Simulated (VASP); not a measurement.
# CdS (Hawleyite) (I-4m2) in VASP: single point with LDA

Aim: the single point of CdS (Hawleyite) with LDA.

All numbers are computed with VASP 6.6.1; they aren't measurements. Logs are shortened: lines on timing, memory, paths and dates and some standing lists are left out, and cuts for length are marked.

## (1) The cell of the first run

Symmetry: I-4m2, No. 119, tetragonal system. The conventional cell has a = 4.070 Å, b = 4.070 Å, c = 5.785 Å, α = 90.00°, β = 90.00°, γ = 90.00°. Around Cd (site symmetry -4m2) lie 4 S at 2.50 Å. S (site symmetry -4m2) has 4 Cd at 2.50 Å as nearest neighbours.

## (2) Single point, LDA (strain zz of +0.005)

Contents of INCAR:

```
SYSTEM = CdS
  PREC = Accurate
  ENCUT = 520
  EDIFF = 1E-7
  ISMEAR = 0
  SIGMA = 0.01
  LREAL = .False.
  LASPH = .True.
  NELM = 80
  ALGO = Normal
  ISIF = 2
  LWAVE = .False.
  LCHARG = .False.
  NBANDS = 16
```

Contents of KPOINTS:

```
Automatic mesh
0
Gamma
  6 6 6
  0 0 0
```

Contents of POSCAR:

```
CdS
1.0
    0.0000000000      2.8782541367      2.8926454074
    2.8782541367      0.0000000000      2.8926454074
    2.8782541367      2.8782541367      0.0000000000
Cd S
1 1
Direct
    0.0000000000      0.0000000000      0.0000000000
    0.7500000000      0.7500000000      0.7500000000
```

Potentials or basis: VASP PAW LDA potentials, release 64 (Cd, S).

Command:

```bash
> cat potpaw_LDA.64/Cd/POTCAR potpaw_LDA.64/S/POTCAR > POTCAR
> mpirun -np 1 vasp_std > vasp.out
```

OUTCAR:

```text
SYSTEM = CdS
   PREC = Accurate
   ENCUT = 520
   EDIFF = 1E-7
   ISMEAR = 0
   LREAL = .False.
   LASPH = .True.
   NELM = 80
   ISIF = 2

 ion  position               nearest neighbor table
   1  0.000  0.000  0.000-   2 2.50   2 2.50   2 2.50   2 2.50
   2  0.750  0.750  0.750-   1 2.50   1 2.50   1 2.50   1 2.50

  LATTYP: Found a body centered tetragonal cell.
 ALAT       =     4.0704660361
 C/A-ratio  =     1.4212846302

  Lattice vectors:

 A1 = (  -2.8782541367,   0.0000000000,   2.8926454074)
 A2 = (   2.8782541367,   0.0000000000,   2.8926454074)
 A3 = (   0.0000000000,   2.8782541367,  -2.8926454074)

Analysis of symmetry for initial positions (statically):
=====================================================================
 Subroutine PRICEL returns:
 Original cell was already a primitive cell.

 Routine SETGRP: Setting up the symmetry group for a
 body centered tetragonal supercell.

 Subroutine GETGRP returns: Found  8 space group operations
 (whereof  8 operations were pure point group operations)
 out of a pool of 16 trial point group operations.

The static configuration has the point symmetry D_2d.

Analysis of symmetry for dynamics (positions and initial velocities):
=====================================================================
 Subroutine PRICEL returns:
 Original cell was already a primitive cell.

 Routine SETGRP: Setting up the symmetry group for a
 body centered tetragonal supercell.

 Subroutine GETGRP returns: Found  8 space group operations
 (whereof  8 operations were pure point group operations)
 out of a pool of 16 trial point group operations.

The dynamic configuration has the point symmetry D_2d.

 Subroutine INISYM returns: Found  8 space group operations
 (whereof  8 operations are pure point group operations),
 and found     1 'primitive' translations

----------------------------------------------------------------------------------------

                                     Primitive cell

  volume of cell :      47.9274

  direct lattice vectors                    reciprocal lattice vectors
     0.000000000  2.878254137  2.892645407    -0.173716418  0.173716418  0.172852158
     2.878254137  0.000000000  2.892645407     0.173716418 -0.173716418  0.172852158
     2.878254137  2.878254137  0.000000000     0.173716418  0.173716418 -0.172852158

  length of vectors
     4.080654890  4.080654890  4.070466036     0.300387511  0.300387511  0.300387511

  position of ions in fractional coordinates (direct lattice)
     0.000000000  0.000000000  0.000000000
     0.750000000  0.750000000  0.750000000

  ion indices of the primitive-cell ions
   primitive index   ion index
                 1           1
                 2           2

----------------------------------------------------------------------------------------

 KPOINTS: Automatic mesh

Automatic generation of k-mesh.
 Grid dimensions read from file:
 generate k-points for:    6    6    6

 Generating k-lattice:

  Cartesian coordinates                     Fractional coordinates (reciprocal lattice)
    -0.028952736  0.028952736  0.028808693     0.166666667  0.000000000  0.000000000
     0.028952736 -0.028952736  0.028808693     0.000000000  0.166666667  0.000000000
     0.028952736  0.028952736 -0.028808693     0.000000000  0.000000000  0.166666667

  Length of vectors
     0.050064585  0.050064585  0.050064585

  Shift w.r.t. Gamma in fractional coordinates (k-lattice)
     0.000000000  0.000000000  0.000000000

 Subroutine IBZKPT returns following result:
 ===========================================

 Found     30 irreducible k-points:

 Following reciprocal coordinates:
            Coordinates               Weight
  0.000000  0.000000  0.000000      1.000000
  0.166667  0.000000  0.000000      8.000000
  0.333333  0.000000  0.000000      8.000000
  0.500000  0.000000  0.000000      4.000000
  0.166667  0.166667  0.000000      2.000000
  0.333333  0.166667  0.000000      8.000000
[... 16 lines left out ...]
  0.333333  0.000000  0.333333      4.000000
  0.500000 -0.000000  0.333333     16.000000
 [... further k-points ...]
   k-points           NKPTS =     30   k-points in BZ     NKDIM =     30   number of bands    NBANDS=     16
   number of dos      NEDOS =    301   number of ions     NIONS =      2
   total plane-waves  NPLWV =  27000
   dimension x,y,z NGX =    30 NGY =   30 NGZ =   30
   dimension x,y,z NGXF=    60 NGYF=   60 NGZF=   60
   ions per type =               1   1
   NGX,Y,Z   is equivalent  to a cutoff of  12.22, 12.22, 12.25 a.u.
   NGXF,Y,Z  is equivalent  to a cutoff of  24.44, 24.44, 24.51 a.u.
 SYSTEM =  CdS
   PREC   = accura    normal or accurate (medium, high low for compatibility)
   ISTART =      0    job   : 0-new  1-cont  2-samecut
   ICHARG =      2    charge: 1-file 2-atom 10-const
   ISPIN  =      1    spin polarized calculation?
   LNONCOLLINEAR =      F non collinear calculations
   LSORBIT =      F    spin-orbit coupling
   LASPH  =      T    aspherical Exc in radial PAW
   ENCUT  =  520.0 eV  38.22 Ry    6.18 a.u.   7.59  7.59  7.57*2*pi/ulx,y,z
   NELM   =     80;   NELMIN=  2; NELMDL= -5     # of ELM steps
   EDIFF  = 0.1E-06   stopping-criterion for ELM
   LREAL  =      F    real-space projection
   EDIFFG = 0.1E-05   stopping-criterion for IOM
   NSW    =      0    number of steps for IOM
   IBRION =     -1    ionic relax: 0-MD 1-quasi-New 2-CG
   NFREE  =      0    steps in history (QN), initial steepest desc. (CG)
   ISIF   =      2    stress and relaxation
   ISYM   =      2    0-nonsym 1-usesym 2-fastsym
   POTIM  = 0.5000    time-step for ionic-motion
   TEBEG  =    0.0;   TEEND  =   0.0 temperature during run
   PSTRESS=    0.0 pullay stress
   NELECT =      18.0000    total number of electrons
   NUPDOWN=      -1.0000    fix difference up-down
   EMIN   =  10.00;   EMAX   =-10.00  energy-range for DOS
   EFERMI =   0.00;   METHOD = LEGACY
   ISMEAR =     0;   SIGMA  =   0.01  broadening in eV -4-tet -1-fermi 0-gaus
   EFERMI_NEDOS =   21; number of points for ismear=-14 and -15
   IALGO  =     38    algorithm
   IMIX   =      4    mixing-type and parameters
     AMIX     =   0.40;   BMIX     =  1.00
     AMIX_MAG =   1.60;   BMIX_MAG =  1.00
  volume/ion in A,a.u.               =      23.96       161.71
  Fermi-wavevector in a.u.,A,eV,Ry     =   1.181149  2.232047 18.981649  1.395112
  Thomas-Fermi vector in A             =   2.317427
   LORBIT       =      0    0 simple, 1 ext, 2 COOP (PROOUT), +10 PAW based schemes
   GGA     = CA    functional components
   LHFCALC =     F    Hartree Fock is set to
   AEXX    =    0.0000 exact exchange contribution
   IVDW    =     0    specifies the selected vdW correction
   LEPSILON=     F    determine dielectric tensor
   LRPA    =     F    only Hartree local field effects (RPA)
 non-spin polarized calculation
 Gauss-broadening in eV      SIGMA  =   0.01
  energy-cutoff  :      520.00
  volume of cell :       47.93
 maximum number of plane-waves:      1307
   NGX = 15   NGY = 15   NGZ = 15

 number of electron      18.0000008 magnetization

 Free energy of the ion-electron system (eV)
  ---------------------------------------------------
  ext. energy  EPLUGINS =         0.00000000
  ---------------------------------------------------
  free energy    TOTEN  =        -7.40433802 eV

  energy without entropy =       -7.40433802  energy(sigma->0) =       -7.40433802

 E-fermi :   1.5573     XC(G=0):  -9.7435

 val. band max:        1.4454332889   @ k =   0.0000   0.0000   0.0000
 cond. band min:       2.4050481278   @ k =   0.0000   0.0000   0.0000
 fundamental gap:      0.9596148389
 Fermi energy:         1.5572955250

 k-point     1 :       0.0000    0.0000    0.0000
  band No.  band energies     occupation
      1     -11.1374      2.00000
      2      -6.4808      2.00000
      3      -6.4777      2.00000
      4      -6.4777      2.00000
      5      -5.9471      2.00000
      6      -5.9443      2.00000
[... 8 lines left out ...]
     15      12.8996      0.00000
     16      12.9700      0.00000

 k-point     2 :       0.1667    0.0000    0.0000
  band No.  band energies     occupation
      1     -11.0185      2.00000
      2      -6.4383      2.00000
      3      -6.4360      2.00000
      4      -6.3794      2.00000
      5      -5.9479      2.00000
      6      -5.9460      2.00000
[... 8 lines left out ...]
     15      12.0829      0.00000
     16      13.0615      0.00000

 k-point     3 :       0.3333    0.0000    0.0000
  band No.  band energies     occupation
      1     -10.7789      2.00000
      2      -6.3712      2.00000
      3      -6.3681      2.00000
      4      -5.9836      2.00000
      5      -5.9280      2.00000
      6      -5.9273      2.00000
[... 8 lines left out ...]
     15      12.4918      0.00000
     16      12.4950      0.00000

 k-point     4 :       0.5000    0.0000    0.0000
  band No.  band energies     occupation
      1     -10.6600      2.00000
      2      -6.3486      2.00000
      3      -6.3448      2.00000
      4      -5.9048      2.00000
      5      -5.9028      2.00000
      6      -5.5287      2.00000
[... 8 lines left out ...]
     15      13.9845      0.00000
     16      14.0136      0.00000

 k-point     5 :       0.1667    0.1667    0.0000
  band No.  band energies     occupation
      1     -10.9800      2.00000
      2      -6.4063      2.00000
      3      -6.3937      2.00000
      4      -6.3937      2.00000
      5      -5.9768      2.00000
      6      -5.9203      2.00000
[... 8 lines left out ...]
     15      13.1383      0.00000
     16      14.7670      0.00000

 k-point     6 :       0.3333    0.1667    0.0000
  band No.  band energies     occupation
      1     -10.7821      2.00000
      2      -6.3543      2.00000
      3      -6.3125      2.00000
      4      -6.1566      2.00000
      5      -5.9307      2.00000
      6      -5.8991      2.00000
[... 8 lines left out ...]
     15      13.3085      0.00000
     16      14.2978      0.00000

 k-point     7 :       0.5000    0.1667    0.0000
  band No.  band energies     occupation
      1     -10.6251      2.00000
      2      -6.3257      2.00000
      3      -6.2805      2.00000
      4      -5.9840      2.00000
      5      -5.8975      2.00000
      6      -5.5156      2.00000
[... 8 lines left out ...]
     15      14.0540      0.00000
     16      14.1911      0.00000

 k-point     8 :      -0.3333    0.1667    0.0000
  band No.  band energies     occupation
      1     -10.6631      2.00000
      2      -6.3263      2.00000
      3      -6.3084      2.00000
      4      -5.9583      2.00000
      5      -5.9452      2.00000
      6      -5.6525      2.00000
[... 8 lines left out ...]
     15      13.4353      0.00000
     16      14.3281      0.00000

 k-point     9 :      -0.1667    0.1667    0.0000
  band No.  band energies     occupation
      1     -10.8593      2.00000
      2      -6.3861      2.00000
      3      -6.3671      2.00000
      4      -6.2073      2.00000
      5      -5.9686      2.00000
      6      -5.9045      2.00000
[... 8 lines left out ...]
     15      12.7385      0.00000
     16      14.6818      0.00000
[... 172 lines left out ...]
 k-point    19 :       0.5000    0.3333    0.1667
  band No.  band energies     occupation
      1     -10.6276      2.00000
      2      -6.2720      2.00000
      3      -6.2651      2.00000
      4      -6.0607      2.00000
      5      -5.9029      2.00000
      6      -5.6437      2.00000
[... 8 lines left out ...]
     15      14.4397      0.00000
     16      14.7003      0.00000

 k-point    20 :      -0.3333    0.3333    0.1667
  band No.  band energies     occupation
      1     -10.5518      2.00000
      2      -6.2711      2.00000
      3      -6.2191      2.00000
      4      -5.9956      2.00000
      5      -5.9269      2.00000
      6      -5.3290      2.00000
[... 8 lines left out ...]
     15      13.8541      0.00000
     16      14.8043      0.00000

 k-point    21 :      -0.1667    0.3333    0.1667
  band No.  band energies     occupation
      1     -10.6262      2.00000
      2      -6.2711      2.00000
      3      -6.2663      2.00000
      4      -6.0641      2.00000
      5      -5.9024      2.00000
      6      -5.6363      2.00000
[... 8 lines left out ...]
     15      14.4956      0.00000
     16      14.6914      0.00000

 k-point    22 :      -0.3333    0.5000    0.1667
  band No.  band energies     occupation
      1     -10.5159      2.00000
      2      -6.2371      2.00000
      3      -6.1772      2.00000
      4      -6.0348      2.00000
      5      -5.9003      2.00000
      6      -5.2974      2.00000
[... 8 lines left out ...]
     15      14.6914      0.00000
     16      14.7034      0.00000

 k-point    23 :       0.3333    0.0000    0.3333
  band No.  band energies     occupation
      1     -10.6644      2.00000
      2      -6.2535      2.00000
      3      -6.2058      2.00000
      4      -6.2001      2.00000
      5      -5.8721      2.00000
      6      -5.8393      2.00000
[... 8 lines left out ...]
     15      13.5175      0.00000
     16      16.8377      0.00000

 k-point    24 :       0.5000   -0.0000    0.3333
  band No.  band energies     occupation
      1     -10.5505      2.00000
      2      -6.2611      2.00000
      3      -6.1519      2.00000
      4      -6.1022      2.00000
      5      -5.8714      2.00000
      6      -5.4781      2.00000
[... 8 lines left out ...]
     15      14.1710      0.00000
     16      15.1749      0.00000

 [... further k-points ...]
[... 5 lines left out ...]
  --------------------------------------------------------------------------------------
  -------------------------------------------------------------------------------------
  Total        0.0754723      0.0754723      0.0450558      0.0000000      0.0000000      0.0000000
  in kB        2.5229861      2.5229861      1.5061832      0.0000000      0.0000000      0.0000000
  external PRESSURE =       2.1840518 kB  Pullay stress =       0.0000000 kB

 VOLUME and BASIS-vectors are now :
 -----------------------------------------------------------------------------
  energy-cutoff  :      520.00
  volume of cell :       47.93
      direct lattice vectors                 reciprocal lattice vectors
     0.000000000  2.878254137  2.892645407    -0.173716418  0.173716418  0.172852158
     2.878254137  0.000000000  2.892645407     0.173716418 -0.173716418  0.172852158
     2.878254137  2.878254137  0.000000000     0.173716418  0.173716418 -0.172852158

 POSITION                                       TOTAL-FORCE (eV/Angst)
 -----------------------------------------------------------------------------------
      0.00000      0.00000      0.00000        -0.000000     -0.000000     -0.000000
      4.31738      4.31738      4.33897         0.000000      0.000000      0.000000
 -----------------------------------------------------------------------------------
    total drift:                                0.000000      0.000000      0.000000

  FREE ENERGIE OF THE ION-ELECTRON SYSTEM (eV)
  ---------------------------------------------------
  free  energy   TOTEN  =        -7.4043380225 eV

  energy  without entropy=       -7.4043380225  energy(sigma->0) =       -7.40433802
```

Wall time 37 s (1 thread of Intel Xeon Platinum 8488C (Sapphire Rapids), shared host); peak memory 0.15 GiB.

What came out:

```yaml
Free_energy: -7.4043 eV
Pressure: 0.2 GPa
Band_gap_on_the_k_mesh: 0.96 eV, direct
```
